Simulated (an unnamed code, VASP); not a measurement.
## Cross-check of BiAs between VASP and the unnamed code

Wanted: the spread between two codes on one cell, functional and k mesh. The cell is invented: As first built, before any earlier steps moved the atoms: it takes the AlAs structure with some of its atoms replaced by other elements, volume scaled by an estimate. It may not be a known or stable phase. The cell comes out of the VASP series on this material, whose earlier steps may have relaxed, scaled or displaced it; both programs get it as it stands.

Method: plane waves, with VASP 6.6.1 beside it; band structure at HSE06 and band structure at r2SCAN0, in the unnamed code.

**1. Starting point**

Symmetry: P6_3mc, No. 186, hexagonal system. The conventional cell has a = 5.072 Å, b = 5.072 Å, c = 6.342 Å, α = 90.00°, β = 90.00°, γ = 120.00°. Nearest to Bi lie 4 As at 2.79 to 2.95 Å. As has 4 Bi at 2.79 to 2.95 Å nearest. As first built, before any earlier steps moved the atoms: sites of the AlAs structure (space group 186) filled with other elements, volume scaled by an estimate. Farther neighbours are not listed.

As a file:

```xyz
4
Lattice="5.0716 0.0000 0.0000 -2.5358 4.3921 0.0000 0.0000 0.0000 6.3422" Properties=species:S:1:pos:R:3 pbc="T T T"
Bi    0.0000    2.9281    6.1404
Bi    2.5358    1.4640    2.9692
As    0.0000    2.9281    2.5865
As    2.5358    1.4640    5.7577
```

**2. VASP: band structure, HSE06**

Levels along a path test the potential and the projectors away from the mesh points.

Lines of VASP's logs that name or quote its potential files are left out.

Input file INCAR:

```
SYSTEM = BiAs
PREC = Accurate
ENCUT = 400
EDIFF = 1E-06
NELM = 100
ISMEAR = 0
SIGMA = 0.02
LREAL = .FALSE.
ALGO = Normal
LHFCALC = .TRUE.
AEXX = 0.25
GGA = PE
HFSCREEN = 0.2
LASPH = .TRUE.
NBANDS = 26
PRECFOCK = Fast
LORBIT = 11
LWAVE = .FALSE.
LCHARG = .FALSE.
KPAR = 2
```

Input file POSCAR:

```
BiAs
1.0
    5.0716037739     -0.0000000910      0.0000000000
   -2.5358025406      4.3921383167      0.0000000000
    0.0000000000      0.0000000000      6.3422180812
Bi As
2 2
Direct
    0.3333333300      0.6666666700      0.9681709195
    0.6666666700      0.3333333300      0.4681709195
    0.3333333300      0.6666666700      0.4078290805
    0.6666666700      0.3333333300      0.9078290805
```

Input file KPOINTS:

```
Automatic mesh
0
Gamma
3 3 2
0 0 0
```

Input file KPOINTS_OPT:

```
Line mode
6
Line-mode
Reciprocal
  0.00000000   0.00000000   0.00000000 GAMMA
  0.50000000   0.00000000   0.00000000 M

  0.50000000   0.00000000   0.00000000 M
  0.33333333   0.33333333   0.00000000 K

  0.33333333   0.33333333   0.00000000 K
  0.00000000   0.00000000   0.00000000 GAMMA

  0.00000000   0.00000000   0.00000000 GAMMA
  0.00000000   0.00000000   0.50000000 A

  0.00000000   0.00000000   0.50000000 A
  0.50000000   0.00000000   0.50000000 L

  0.50000000   0.00000000   0.50000000 L
  0.33333333   0.33333333   0.50000000 H

  0.33333333   0.33333333   0.50000000 H
  0.00000000   0.00000000   0.50000000 A

  0.50000000   0.00000000   0.50000000 L
  0.50000000   0.00000000   0.00000000 M

  0.33333333   0.33333333   0.00000000 K
  0.33333333   0.33333333   0.50000000 H
```

Potentials, in the order of the species: Bi_d and As (PBE family, release 64).

Command:

```sh
$ mpirun -np 4 vasp_std
```

Numbers of over 12 decimals in the logs are rounded to 6 here.

The log of the run:

```text
[banner, memory and clock lines left out]
running    4 mpi-ranks, on    1 nodes
 distrk:  each k-point on    2 cores,    2 groups
 distr:  one band on    1 cores,    2 groups

 POSCAR found type information on POSCAR BiAs
 POSCAR found :  2 types and       4 ions
 LDA part: xc-table for (Slater+PW92), standard interpolation
 found WAVECAR, reading the header
 POSCAR, INCAR and KPOINTS ok, starting setup
 FFT: planning ... GRIDC
 FFT: planning ... GRID_SOFT
 FFT: planning ... GRID
 reading WAVECAR
 the WAVECAR file was read successfully
 initial charge from wavefunction
 entering main loop
       N       E                     dE             d eps       ncg     rms          rms(c)
DAV:   1    -0.197368059213E+02   -0.19737E+02   -0.10938E+00   324   0.834E+00    0.233E+00
DAV:   2    -0.197517084245E+02   -0.14903E-01   -0.71551E-02   358   0.120E+00    0.160E+00
DAV:   3    -0.197508045672E+02    0.90386E-03   -0.40553E-03   454   0.313E-01    0.922E-01
DAV:   4    -0.197502593194E+02    0.54525E-03   -0.87044E-04   374   0.122E-01    0.530E-01
DAV:   5    -0.197501881964E+02    0.71123E-04   -0.34671E-04   396   0.770E-02    0.295E-01
DAV:   6    -0.197501577761E+02    0.30420E-04   -0.42568E-05   334   0.446E-02    0.163E-01
DAV:   7    -0.197501471990E+02    0.10577E-04   -0.22667E-05   266   0.249E-02    0.890E-02
DAV:   8    -0.197501477634E+02   -0.56437E-06   -0.73761E-06   278   0.120E-02
   1 F= -.19750148E+02 E0= -.19750148E+02  d E =-.141866E-14
 Start KPOINTS_OPT (optional k-point list driver)
k-point batch [1-6\54]
       N       E                     dE             ncg
DAV:   1    -0.268597065247E+03   -0.28133E+04      320
DAV:   2    -0.259951385997E+04   -0.23309E+04      326
DAV:   3    -0.285718762781E+04   -0.25767E+03      370
DAV:   4    -0.287088785236E+04   -0.13700E+02      390
DAV:   5    -0.287130980648E+04   -0.42195E+00      428
DAV:   6    -0.287132105336E+04   -0.11247E-01      428
DAV:   7    -0.287132123684E+04   -0.18348E-03      426
DAV:   8    -0.287132124031E+04   -0.34654E-05      384
DAV:   9    -0.287132124043E+04   -0.12226E-06      280
[...]
k-point batch [49-54\54]
       N       E                     dE             ncg
DAV:   1    -0.297783294466E+03   -0.60136E+04      320
DAV:   2    -0.259997442808E+04   -0.23022E+04      354
DAV:   3    -0.284120325150E+04   -0.24123E+03      380
DAV:   4    -0.285357103418E+04   -0.12368E+02      338
DAV:   5    -0.285403370057E+04   -0.46267E+00      426
DAV:   6    -0.285404714660E+04   -0.13446E-01      458
DAV:   7    -0.285404734189E+04   -0.19529E-03      432
DAV:   8    -0.285404734543E+04   -0.35408E-05      336
DAV:   9    -0.285404734561E+04   -0.17670E-06      268
```

Hardware: 4 MPI ranks of AMD EPYC 7R43 (Zen 3), shared host.

OUTCAR, selected parts (step 2):

```text
ion  position               nearest neighbor table
   1  0.333  0.667  0.968-   3 2.79   4 2.95   4 2.95   4 2.95
   2  0.667  0.333  0.468-   4 2.79   3 2.95   3 2.95   3 2.95
   3  0.333  0.667  0.408-   1 2.79   2 2.95   2 2.95   2 2.95
   4  0.667  0.333  0.908-   2 2.79   1 2.95   1 2.95   1 2.95

  LATTYP: Found a hexagonal cell.
 ALAT       =     5.0716037739
 C/A-ratio  =     1.2505350110

 Subroutine GETGRP returns: Found 12 space group operations
 (whereof  6 operations were pure point group operations)

The static configuration has the point symmetry C_3v.
 The point group associated with its full space group is C_6v.

 Found      6 irreducible k-points:

   k-points           NKPTS =      6   k-points in BZ     NKDIM =     18   number of bands    NBANDS=     26

   dimension x,y,z NGX =    36 NGY =   36 NGZ =   42
   dimension x,y,z NGXF=    72 NGYF=   72 NGZF=   84

   ENCUT  =  400.0 eV  29.40 Ry    5.42 a.u.   8.27  8.27 10.34*2*pi/ulx,y,z

   NELECT =      40.0000    total number of electrons

 k-points in reciprocal lattice and weights: Automatic mesh
   0.00000000  0.00000000  0.00000000       0.056
   0.33333333  0.00000000  0.00000000       0.333
   0.33333333  0.33333333  0.00000000       0.111
   0.00000000  0.00000000  0.50000000       0.056
   0.33333333  0.00000000  0.50000000       0.333
   0.33333333  0.33333333  0.50000000       0.111

  exchange ACFDT corr.  =         0.00000000  see jH, gK, PRB 81, 115126

 average (electrostatic) potential at core
       1-101.2284       2-101.2284       3 -47.0058       4 -47.0058

 E-fermi :   3.7592

 k-point     1 :       0.0000    0.0000    0.0000
  band No.  band energies     occupation
    ...
     16       0.1209      2.00000
     17       0.1209      2.00000
     18       1.9291      2.00000
     19       1.9949      2.00000
     20       1.9950      2.00000
     21       4.4233      0.00000
     22       4.4233      0.00000
     23       6.6966      0.00000
     24       6.6966      0.00000
     25       7.5290      0.00000
    ...

 k-point     2 :       0.3333    0.0000    0.0000
  band No.  band energies     occupation
    ...
     16      -0.5617      2.00000
     17       0.7110      2.00000
     18       1.3049      2.00000
     19       1.3957      2.00000
     20       3.0146      2.00000
     21       5.1412      0.00000
     22       6.1064      0.00000
     23       7.1279      0.00000
     24       7.9652      0.00000
     25       8.5451      0.00000
    ...

 k-point     3 :       0.3333    0.3333    0.0000
  band No.  band energies     occupation
    ...
     16      -0.3446      2.00000
     17      -0.3446      2.00000
     18       0.6011      2.00000
     19       3.6529      2.00000
     20       3.6529      2.00000
     21       5.7961      0.00000
     22       5.7961      0.00000
     23       6.5093      0.00000
     24       8.1964      0.00000
     25       8.8418      0.00000
    ...

  energy-cutoff  :      400.00
  volume of cell :      141.27
      direct lattice vectors                 reciprocal lattice vectors
     5.071603774 -0.000000091  0.000000000     0.197176289  0.113839797  0.000000000
    -2.535802541  4.392138317  0.000000000     0.000000004  0.227679535  0.000000000
     0.000000000  0.000000000  6.342218081     0.000000000  0.000000000  0.157673544

 POSITION                                       TOTAL-FORCE (eV/Angst)
 -----------------------------------------------------------------------------------
     -0.00000      2.92809      6.14035        -0.000000      0.000000      0.294998
      2.53580      1.46405      2.96924         0.000000     -0.000000      0.294998
     -0.00000      2.92809      2.58654         0.000000      0.000000     -0.294998
      2.53580      1.46405      5.75765        -0.000000      0.000000     -0.294998
 -----------------------------------------------------------------------------------
    total drift:                                0.000017     -0.000001     -0.000272

  FREE ENERGIE OF THE ION-ELECTRON SYSTEM (eV)
  ---------------------------------------------------
  free  energy   TOTEN  =       -19.7501477634 eV

  energy  without entropy=      -19.7501477634  energy(sigma->0) =      -19.75014776

 total charge
# of ion       s       p       d       tot
------------------------------------------
    1        1.620   1.215   9.926  12.761
    2        1.620   1.215   9.926  12.761
    3        1.305   1.415   0.020   2.740
    4        1.305   1.415   0.020   2.740
--------------------------------------------------
tot          5.849   5.260  19.893  31.002

[... 3 further parts left out ...]
```

Spin-orbit coupling is off here; with elements this heavy it splits and shifts levels by tenths of an eV or more.

[end of part 1 of 3]

[Lines on the potential files, build, host, timing and source positions are cut from VASP's logs without a mark.]

[Logs are printed without paths, hosts, clocks, repeated set-up lines and the standing remarks that a program may print on its own settings, such as how far it seeks lower states.]

[Hosts, paths, dates, database ids (printed as entryN), source tags and the programs' standing remarks are cut or masked in the printed files.]
